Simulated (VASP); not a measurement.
# Relaxed cell of NbN: a test of cutoff and mesh, part 2 of 2

Aim: test the relaxed volume of NbN against cutoff and mesh. The starting structure is a measured crystal structure from the Crystallography Open Database. The first relaxation on each setting starts from this cell expanded by 3 % in volume.

VASP 6.6.1.

Results so far: reference 10.49 Å³ an atom; a cutoff of 400 eV 10.37 Å³ an atom; a 10×10×10 mesh 10.49 Å³ an atom.

## 5. Relaxation with a cutoff of 680 eV

Level of this step: PBEsol; plane waves and PAW (Nb_sv, N) (VASP).

Against step 2 the input has ENCUT = 680. This run starts from the cell of an earlier relaxation, which isn't shown; the restart sets up the plane waves anew.

Contents of INCAR:

```
SYSTEM = NbN
PREC = Accurate
ENCUT = 680
EDIFF = 1E-06
NELM = 100
ISMEAR = 1
SIGMA = 0.15
LREAL = .FALSE.
ALGO = Normal
GGA = PS
NBANDS = 15
LORBIT = 11
LWAVE = .FALSE.
LCHARG = .FALSE.
KPAR = 4
IBRION = 2
NSW = 50
ISIF = 3
EDIFFG = -0.004
```

Contents of POSCAR:

```
NbN
1.0
    0.0000000000      2.1885814108      2.1885814108
    2.1885814108      0.0000000000      2.1885814108
    2.1885814108      2.1885814108      0.0000000000
Nb N
1 1
Direct
    0.5000000000      0.5000000000      0.5000000000
    0.0000000000      0.0000000000      0.0000000000
```

Contents of KPOINTS:

```
Automatic mesh
0
Gamma
18 18 18
0 0 0
```

Potentials, in the order of the species: Nb_sv and N (PBE family, release 64).

Command:

```bash
> mpirun -np 4 vasp_std
```

The log of the run:

```text
[... set-up lines as in an earlier step ...]
 entering main loop
       N       E                     dE             d eps       ncg     rms          rms(c)
DAV:   1     0.185381037032E+03    0.18538E+03   -0.12000E+04  5850   0.157E+03
DAV:   2    -0.130769160596E+02   -0.19846E+03   -0.19006E+03  6606   0.491E+02
DAV:   3    -0.248403073397E+02   -0.11763E+02   -0.11429E+02 10569   0.102E+02
DAV:   4    -0.251544179990E+02   -0.31411E+00   -0.31331E+00  7391   0.133E+01
[...]
DAV:  10    -0.219091482206E+02    0.13380E-03   -0.22965E-03  7120   0.661E-01    0.539E-02
DAV:  11    -0.219091200125E+02    0.28208E-04   -0.13003E-04  8842   0.129E-01    0.308E-02
DAV:  12    -0.219091207869E+02   -0.77435E-06   -0.62658E-06  7397   0.284E-02
   1 F= -.21909121E+02 E0= -.21909039E+02  d E =-.219091E+02
[...]
2 F= -.21909101E+02 E0= -.21909019E+02  d E =0.193243E-04
[...]
3 F= -.21909121E+02 E0= -.21909039E+02  d E =-.203606E-06
[...]
4 F= -.21909122E+02 E0= -.21909040E+02  d E =-.892252E-06
[...]
reached required accuracy - stopping structural energy minimisation
```

Wall time 66 s (4 MPI ranks of AMD EPYC 7R43, shared host); peak memory 0.79 GiB; 4.3 min of CPU time.

From OUTCAR (step 5):

```text
  Total        0.0035763      0.0035763      0.0035763      0.0000000      0.0000000     -0.0000000
  in kB        0.2733234      0.2733234      0.2733234      0.0000000      0.0000000     -0.0000000
  external PRESSURE =       0.2733234 kB  Pullay stress =       0.0000000 kB

 POSITION                                       TOTAL-FORCE (eV/Angst)
 -----------------------------------------------------------------------------------
      2.18849      2.18849      2.18849        -0.000000      0.000000      0.000000
      0.00000      0.00000      0.00000         0.000000     -0.000000     -0.000000
 -----------------------------------------------------------------------------------
    total drift:                                0.000000      0.000000      0.000000

  FREE ENERGIE OF THE ION-ELECTRON SYSTEM (eV)
  ---------------------------------------------------
  free  energy   TOTEN  =       -21.9091216791 eV

  energy  without entropy=      -21.9088764164  energy(sigma->0) =      -21.90903992

[... 2 parts as in an earlier step ...]

[... 2 further parts left out ...]
[key lines of the parts left out:]
E-fermi :  14.0617
```

With a cutoff of 680 eV the cell ends at 10.482 Å³ an atom, -0.05 % from the reference; the bulk modulus is 335.8 GPa against 335.0 GPa.

## 6. Relaxation with a 24×24×24 mesh

Against step 2 the input has a 24×24×24 mesh. This run starts from the cell of an earlier relaxation, which isn't shown; the restart sets up the plane waves anew.

Edit INCAR of step 5 so:

```diff
@@ -2,3 +2,3 @@
 PREC = Accurate
-ENCUT = 680
+ENCUT = 520
 EDIFF = 1E-06
```

Contents of POSCAR:

```
NbN
1.0
    0.0000000000      2.1890129909      2.1890129909
    2.1890129909      0.0000000000      2.1890129909
    2.1890129909      2.1890129909      0.0000000000
Nb N
1 1
Direct
    0.5000000000      0.5000000000      0.5000000000
    0.0000000000      0.0000000000      0.0000000000
```

Contents of KPOINTS:

```
Automatic mesh
0
Gamma
24 24 24
0 0 0
```

Command:

```bash
> mpirun -np 4 vasp_std
```

The log of the run:

```text
[... set-up lines as in an earlier step ...]
 entering main loop
       N       E                     dE             d eps       ncg     rms          rms(c)
DAV:   1     0.152560063430E+03    0.15256E+03   -0.10304E+04 12406   0.128E+03
DAV:   2    -0.154713491591E+02   -0.16803E+03   -0.16126E+03 14861   0.432E+02
DAV:   3    -0.249931850689E+02   -0.95218E+01   -0.93622E+01 22168   0.844E+01
DAV:   4    -0.251521061627E+02   -0.15892E+00   -0.15857E+00 15195   0.886E+00
[...]
DAV:  10    -0.219012012998E+02    0.20672E-03   -0.23722E-03 14975   0.596E-01    0.654E-02
DAV:  11    -0.219011688149E+02    0.32485E-04   -0.11249E-04 16902   0.111E-01    0.325E-02
DAV:  12    -0.219011690417E+02   -0.22680E-06   -0.78328E-06 16889   0.273E-02
   1 F= -.21901169E+02 E0= -.21900939E+02  d E =-.219012E+02
[...]
2 F= -.21901143E+02 E0= -.21900915E+02  d E =0.255709E-04
[...]
3 F= -.21901170E+02 E0= -.21900940E+02  d E =-.737522E-06
[...]
4 F= -.21901170E+02 E0= -.21900940E+02  d E =-.101587E-05
[...]
reached required accuracy - stopping structural energy minimisation
```

Elapsed: 75 s, on 4 MPI ranks; peak memory 0.88 GiB.

From OUTCAR (step 6):

```text
  Total        0.0033347      0.0033347      0.0033347      0.0000000      0.0000000      0.0000000
  in kB        0.2547083      0.2547083      0.2547083      0.0000000      0.0000000      0.0000000
  external PRESSURE =       0.2547083 kB  Pullay stress =       0.0000000 kB

 POSITION                                       TOTAL-FORCE (eV/Angst)
 -----------------------------------------------------------------------------------
      2.18893      2.18893      2.18893         0.000000     -0.000000      0.000000
      0.00000      0.00000      0.00000        -0.000000      0.000000     -0.000000
 -----------------------------------------------------------------------------------
    total drift:                                0.000000     -0.000000      0.000000

  FREE ENERGIE OF THE ION-ELECTRON SYSTEM (eV)
  ---------------------------------------------------
  free  energy   TOTEN  =       -21.9011700576 eV

  energy  without entropy=      -21.9004801091  energy(sigma->0) =      -21.90094007

[... 1 part as in an earlier step ...]

[... 3 further parts left out ...]
[key lines of the parts left out:]
E-fermi :  14.0390
```

With a 24×24×24 mesh the cell ends at 10.488 Å³ an atom, +0.01 % from the reference; the bulk modulus is 334.8 GPa against 335.0 GPa.

## 7. Comparison

```csv
run,volume (Å³/atom),change (%),bulk modulus (GPa),pressure left (GPa),core minutes
reference,10.487,-,335.0,0.02,7.47
a cutoff of 400 eV,10.373,-1.09,344.8,0.0,5.73
a 10×10×10 mesh,10.489,0.02,333.8,0.04,2.15
a cutoff of 680 eV,10.482,-0.05,335.8,0.03,11.0
a 24×24×24 mesh,10.488,0.01,334.8,0.03,12.9
```

Core minutes are wall time times ranks, summed over the relaxations behind a row (those for a bulk modulus apart), on shared hosts.

## 8. What came out

| Property | Result |
| --- | --- |
| volume of the reference | 10.49 Å³/atom |
| volume against the reference, a cutoff of 400 eV | -1.09 % |
| volume against the reference, a 10×10×10 mesh | +0.02 % |
| volume against the reference, a cutoff of 680 eV | -0.05 % |
| volume against the reference, a 24×24×24 mesh | +0.01 % |

The volume moves most with a cutoff of 400 eV: -1.09 % against the reference (520 eV, 18×18×18 mesh). On finer settings it changes by -0.05 % with a cutoff of 680 eV and +0.01 % with a 24×24×24 mesh. The relaxations stop with up to 0.04 GPa left, which at the bulk modulus found here is 0.01 % of the volume. A cell that shrinks at the lower cutoff is the usual mark of Pulay stress, the error that a plane-wave basis makes when it is kept while the volume changes. The bulk modulus is more sensitive: it changes by +2.9 % with a cutoff of 400 eV. Further runs on this material are not shown.

[Lines on the potential files, build, host, timing and source positions are cut from VASP's logs without a mark.]

[Logs are printed without paths, hosts, clocks, repeated set-up lines and the standing remarks that a program may print on its own settings, such as how far it seeks lower states.]

[Hosts, paths, dates, database ids (printed as entryN), source tags and the programs' standing remarks are cut or masked in the printed files.]
